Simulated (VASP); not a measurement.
# LiAu6 (Immm) in VASP: single point with PBE

Aim: the single point of LiAu6 with PBE.

Program: VASP 6.6.1. These are calculated values, not measurements. Logs are shortened: lines on timing, memory, paths and dates and some standing lists are left out, and cuts for length are marked.

## Step 1: The cell of the first run

Symmetry: Immm, No. 71, orthorhombic system. Conventional cell: a = 5.642 Å, b = 5.999 Å, c = 7.701 Å, α = 90.00°, β = 90.00°, γ = 90.00°. Li (site symmetry mmm) has 12 Au at 2.82 to 3.00 Å within 3.7 Å. Within 3.7 Å of Au (site symmetry -1) lie 2 Li at 2.82 Å and 8 Au at 2.82 to 3.00 Å. Within 3.7 Å of Au (site symmetry mmm) lie 8 Au at 2.82 Å and 2 Li at 2.82 Å. Within 3.7 Å of Au (site symmetry mmm) lie 8 Au at 2.82 Å and 2 Li at 3.00 Å.

## Step 2: Single point, PBE

Input file INCAR:

```
SYSTEM = LiAu6
  ALGO = Fast
  EDIFF = 1E-7
  ENCUT = 520
  GGA = PE
  ISIF = 2
  ISMEAR = 0
  LASPH = .TRUE.
  LCHARG = .TRUE.
  LELF = .TRUE.
  LREAL = .FALSE.
  LVHAR = .TRUE.
  LWAVE = .FALSE.
  NBANDS = 44
  NELM = 80
  PREC = Accurate
  SIGMA = 0.1
```

Input file KPOINTS:

```
k-points
0
G
  4 4 4
  0 0 0
```

Input file POSCAR:

```
LiAu6
1.0
   -2.8208385347      2.9996133913      3.8507296450
    2.8208385347     -2.9996133913      3.8507296450
    2.8208385347      2.9996133913     -3.8507296450
Li Au
1 6
Direct
    0.0000000000      0.5000000000      0.5000000000
    0.0000000000      0.5000000000      0.0000000000
    0.0000000000      0.0000000000      0.5000000000
    0.5000000000      0.0000000000      0.0000000000
    0.5000000000      0.5000000000      0.5000000000
    0.0000000000      0.0000000000      0.0000000000
    0.5000000000      0.5000000000      0.0000000000
```

Potentials or basis: VASP PAW PBE potentials, release 64 (Li_sv, Au).

Run with:

```
> cat potpaw_PBE.64/Li_sv/POTCAR potpaw_PBE.64/Au/POTCAR > POTCAR
> mpirun -np 1 vasp_std > vasp.out
```

OUTCAR:

```text
SYSTEM = LiAu6
   EDIFF = 1E-7
   ENCUT = 520
   GGA = PE
   ISIF = 2
   ISMEAR = 0
   LASPH = .TRUE.
   LREAL = .FALSE.
   NELM = 80
   PREC = Accurate

 ion  position               nearest neighbor table
   1  0.000  0.500  0.500-   2 2.82   3 2.82   4 2.82   5 2.82   2 2.82   3 2.82   5 2.82   4 2.82
                             6 2.82   6 2.82   7 3.00   7 3.00
   2  0.000  0.500  0.000-   1 2.82   6 2.82   7 2.82   1 2.82   6 2.82   7 2.82   3 2.82   3 2.82
                             5 3.00   5 3.00
   3  0.000  0.000  0.500-   1 2.82   6 2.82   7 2.82   6 2.82   1 2.82   7 2.82   2 2.82   2 2.82
                             4 3.00   4 3.00
   4  0.500  0.000  0.000-   1 2.82   6 2.82   7 2.82   7 2.82   6 2.82   1 2.82   5 2.82   5 2.82
                             3 3.00   3 3.00
   5  0.500  0.500  0.500-   1 2.82   6 2.82   7 2.82   7 2.82   1 2.82   6 2.82   4 2.82   4 2.82
                             2 3.00   2 3.00
   6  0.000  0.000  0.000-   2 2.82   3 2.82   4 2.82   5 2.82   3 2.82   2 2.82   4 2.82   5 2.82
                             1 2.82   1 2.82
   7  0.500  0.500  0.000-   2 2.82   3 2.82   4 2.82   5 2.82   5 2.82   4 2.82   2 2.82   3 2.82
                             1 3.00   1 3.00

  LATTYP: Found a body centered orthorhombic cell.
 ALAT       =     5.6416770694
 B/A-ratio  =     1.0633764940
 C/A-ratio  =     1.3651010498

  Lattice vectors:

 A1 = (  -2.8208385347,   2.9996133913,   3.8507296450)
 A2 = (   2.8208385347,  -2.9996133913,   3.8507296450)
 A3 = (   2.8208385347,   2.9996133913,  -3.8507296450)

Analysis of symmetry for initial positions (statically):
=====================================================================
 Subroutine PRICEL returns:
 Original cell was already a primitive cell.

 Routine SETGRP: Setting up the symmetry group for a
 body centered orthorhombic supercell.

 Subroutine GETGRP returns: Found  8 space group operations
 (whereof  8 operations were pure point group operations)
 out of a pool of  8 trial point group operations.

The static configuration has the point symmetry D_2h.

Analysis of symmetry for dynamics (positions and initial velocities):
=====================================================================
 Subroutine PRICEL returns:
 Original cell was already a primitive cell.

 Routine SETGRP: Setting up the symmetry group for a
 body centered orthorhombic supercell.

 Subroutine GETGRP returns: Found  8 space group operations
 (whereof  8 operations were pure point group operations)
 out of a pool of  8 trial point group operations.

The dynamic configuration has the point symmetry D_2h.

 Subroutine INISYM returns: Found  8 space group operations
 (whereof  8 operations are pure point group operations),
 and found     1 'primitive' translations

----------------------------------------------------------------------------------------

                                     Primitive cell

  volume of cell :     130.3306

  direct lattice vectors                    reciprocal lattice vectors
    -2.820838535  2.999613391  3.850729645     0.000000000  0.166688148  0.129845522
     2.820838535 -2.999613391  3.850729645     0.177252258  0.000000000  0.129845522
     2.820838535  2.999613391 -3.850729645     0.177252258  0.166688148  0.000000000

  length of vectors
     5.637635084  5.637635084  5.637635084     0.211293157  0.219723059  0.243317286

  position of ions in fractional coordinates (direct lattice)
     0.000000000  0.500000000  0.500000000
     0.000000000  0.500000000  0.000000000
     1.000000000  1.000000000  0.500000000
     0.500000000  0.000000000  0.000000000
     0.500000000  0.500000000  0.500000000
     0.000000000  0.000000000  0.000000000
     0.500000000  0.500000000  0.000000000

  ion indices of the primitive-cell ions
   primitive index   ion index
                 1           1
                 2           2
                 3           3
                 4           4
                 5           5
                 6           6
                 7           7

----------------------------------------------------------------------------------------

 KPOINTS: k-points

Automatic generation of k-mesh.
 Grid dimensions read from file:
 generate k-points for:    4    4    4

 Generating k-lattice:

  Cartesian coordinates                     Fractional coordinates (reciprocal lattice)
     0.000000000  0.041672037  0.032461380     0.250000000  0.000000000 -0.000000000
     0.044313065  0.000000000  0.032461380     0.000000000  0.250000000 -0.000000000
     0.044313065  0.041672037  0.000000000     0.000000000  0.000000000  0.250000000

  Length of vectors
     0.052823289  0.054930765  0.060829321

  Shift w.r.t. Gamma in fractional coordinates (k-lattice)
     0.000000000  0.000000000  0.000000000

 Subroutine IBZKPT returns following result:
 ===========================================

 Found     18 irreducible k-points:

 Following reciprocal coordinates:
            Coordinates               Weight
  0.000000  0.000000  0.000000      1.000000
  0.250000  0.000000 -0.000000      4.000000
  0.500000  0.000000 -0.000000      2.000000
  0.000000  0.250000 -0.000000      4.000000
  0.250000  0.250000 -0.000000      8.000000
  0.500000  0.250000  0.000000      8.000000
[... 10 lines left out ...]
 -0.250000 -0.250000  0.250000      2.000000
  0.500000  0.500000  0.500000      1.000000
   k-points           NKPTS =     18   k-points in BZ     NKDIM =     18   number of bands    NBANDS=     44
   number of dos      NEDOS =    301   number of ions     NIONS =      7
   total plane-waves  NPLWV =  74088
   dimension x,y,z NGX =    42 NGY =   42 NGZ =   42
   dimension x,y,z NGXF=    84 NGYF=   84 NGZF=   84
   ions per type =               1   6
   NGX,Y,Z   is equivalent  to a cutoff of  12.39, 12.39, 12.39 a.u.
   NGXF,Y,Z  is equivalent  to a cutoff of  24.77, 24.77, 24.77 a.u.
 SYSTEM =  LiAu6
   PREC   = accura    normal or accurate (medium, high low for compatibility)
   ISTART =      0    job   : 0-new  1-cont  2-samecut
   ICHARG =      2    charge: 1-file 2-atom 10-const
   ISPIN  =      1    spin polarized calculation?
   LNONCOLLINEAR =      F non collinear calculations
   LSORBIT =      F    spin-orbit coupling
   LASPH  =      T    aspherical Exc in radial PAW
   ENCUT  =  520.0 eV  38.22 Ry    6.18 a.u.  10.48 10.48 10.48*2*pi/ulx,y,z
   NELM   =     80;   NELMIN=  2; NELMDL= -5     # of ELM steps
   EDIFF  = 0.1E-06   stopping-criterion for ELM
   LREAL  =      F    real-space projection
   EDIFFG = 0.1E-05   stopping-criterion for IOM
   NSW    =      0    number of steps for IOM
   IBRION =     -1    ionic relax: 0-MD 1-quasi-New 2-CG
   NFREE  =      0    steps in history (QN), initial steepest desc. (CG)
   ISIF   =      2    stress and relaxation
   ISYM   =      2    0-nonsym 1-usesym 2-fastsym
   POTIM  = 0.5000    time-step for ionic-motion
   TEBEG  =    0.0;   TEEND  =   0.0 temperature during run
   PSTRESS=    0.0 pullay stress
   NELECT =      69.0000    total number of electrons
   NUPDOWN=      -1.0000    fix difference up-down
   EMIN   =  10.00;   EMAX   =-10.00  energy-range for DOS
   EFERMI =   0.00;   METHOD = LEGACY
   ISMEAR =     0;   SIGMA  =   0.10  broadening in eV -4-tet -1-fermi 0-gaus
   EFERMI_NEDOS =   21; number of points for ismear=-14 and -15
   IALGO  =     68    algorithm
   IMIX   =      4    mixing-type and parameters
     AMIX     =   0.40;   BMIX     =  1.00
     AMIX_MAG =   1.60;   BMIX_MAG =  1.00
  volume/ion in A,a.u.               =      18.62       125.64
  Fermi-wavevector in a.u.,A,eV,Ry     =   1.324369  2.502695 23.863984  1.753953
  Thomas-Fermi vector in A             =   2.453909
   LORBIT       =      0    0 simple, 1 ext, 2 COOP (PROOUT), +10 PAW based schemes
   GGA     = PE    functional components
   LHFCALC =     F    Hartree Fock is set to
   AEXX    =    0.0000 exact exchange contribution
   IVDW    =     0    specifies the selected vdW correction
   LEPSILON=     F    determine dielectric tensor
   LRPA    =     F    only Hartree local field effects (RPA)
 non-spin polarized calculation
 RMM-DIIS sequential band-by-band and
 Gauss-broadening in eV      SIGMA  =   0.10
  energy-cutoff  :      520.00
  volume of cell :      130.33
 maximum number of plane-waves:      3523
 NGX is ok and might be reduce to    42
   NGX = 21   NGY = 21   NGZ = 21

 number of electron      69.0000007 magnetization

 Free energy of the ion-electron system (eV)
  ---------------------------------------------------
  ext. energy  EPLUGINS =         0.00000000
  ---------------------------------------------------
  free energy    TOTEN  =       -22.42516649 eV

  energy without entropy =      -22.42158108  energy(sigma->0) =      -22.42337378

 E-fermi :   7.1401     XC(G=0): -11.3845

 val. band max:        6.9900840873   @ k =   0.2500  -0.2500   0.2500
 cond. band min:       7.1414791498   @ k =   0.0000   0.0000   0.0000
 fundamental gap:      0.1513950625
 Fermi energy:         7.1401184727

 k-point     1 :       0.0000    0.0000    0.0000
  band No.  band energies     occupation
      1     -38.9595      2.00000
      2      -1.8245      2.00000
      3       0.1809      2.00000
      4       0.4117      2.00000
      5       0.4704      2.00000
      6       0.5430      2.00000
[... 36 lines left out ...]
     43      12.1742      0.00000
     44      13.2330      0.00000

 k-point     2 :       0.2500    0.0000   -0.0000
  band No.  band energies     occupation
      1     -38.9594      2.00000
      2      -1.3664      2.00000
      3       0.1370      2.00000
      4       0.7029      2.00000
      5       0.8052      2.00000
      6       0.8724      2.00000
[... 36 lines left out ...]
     43      13.7860      0.00000
     44      14.2644      0.00000

 k-point     3 :       0.5000    0.0000   -0.0000
  band No.  band energies     occupation
      1     -38.9594      2.00000
      2      -0.4083      2.00000
      3      -0.3664      2.00000
      4       1.2316      2.00000
      5       1.2757      2.00000
      6       1.3387      2.00000
[... 694 lines left out ...]
     43      12.7837      0.00000
     44      14.6871      0.00000

 k-point    18 :       0.5000    0.5000    0.5000
  band No.  band energies     occupation
      1     -38.9593      2.00000
      2      -0.0215      2.00000
      3       0.8642      2.00000
      4       1.3239      2.00000
      5       1.4415      2.00000
      6       1.4860      2.00000
[... 36 lines left out ...]
     43      14.6859      0.00000
     44      14.9367      0.00000

------------------------ aborting loop because EDIFF is reached ----------------------------------------

  FORCE on cell =-STRESS in cart. coord.  units (eV):
  Direction    XX          YY          ZZ          XY          YZ          ZX
  --------------------------------------------------------------------------------------
  -------------------------------------------------------------------------------------
  Total       -0.0998317     -0.1390776     -0.1466006      0.0000000      0.0000000      0.0000000
  in kB       -1.2272485     -1.7097048     -1.8021865      0.0000000      0.0000000      0.0000000
  external PRESSURE =      -1.5797133 kB  Pullay stress =       0.0000000 kB

 VOLUME and BASIS-vectors are now :
 -----------------------------------------------------------------------------
  energy-cutoff  :      520.00
  volume of cell :      130.33
      direct lattice vectors                 reciprocal lattice vectors
    -2.820838535  2.999613391  3.850729645     0.000000000  0.166688148  0.129845522
     2.820838535 -2.999613391  3.850729645     0.177252258  0.000000000  0.129845522
     2.820838535  2.999613391 -3.850729645     0.177252258  0.166688148  0.000000000

 POSITION                                       TOTAL-FORCE (eV/Angst)
 -----------------------------------------------------------------------------------
      2.82084      0.00000      0.00000        -0.000000      0.000000     -0.000000
      1.41042     -1.49981      1.92536         0.000000      0.000000     -0.000000
      1.41042      1.49981     -1.92536        -0.000000     -0.000000     -0.000000
     -1.41042      1.49981      1.92536        -0.000000     -0.000000      0.000000
      1.41042      1.49981      1.92536        -0.000000      0.000000      0.000000
      0.00000      0.00000      0.00000        -0.000000      0.000000     -0.000000
      0.00000      0.00000      3.85073         0.000000      0.000000      0.000000
 -----------------------------------------------------------------------------------
    total drift:                               -0.000000     -0.000000      0.000000

  FREE ENERGIE OF THE ION-ELECTRON SYSTEM (eV)
  ---------------------------------------------------
  free  energy   TOTEN  =       -22.4251664861 eV

  energy  without entropy=      -22.4215810812  energy(sigma->0) =      -22.42337378
```

Run time: 92 s. Hardware: 1 thread of AMD EPYC 9R45 (Zen 5), shared host; peak memory 0.27 GiB.

What came out:

```yaml
Free_energy: -22.4252 eV
Band_gap_on_the_k_mesh: zero (an odd number of electrons rules out a gap without spin polarisation)
```

Caveat: the k points lie up to 0.38 Å⁻¹ apart, too coarse for converged energies and pressures of a metal; the cutoff is under 1.25 times the usual one of these potentials, so pressure, stress and relaxed cells hold a basis-set (Pulay) error; spin-orbit coupling is left out, which moves the levels of the heavy elements.
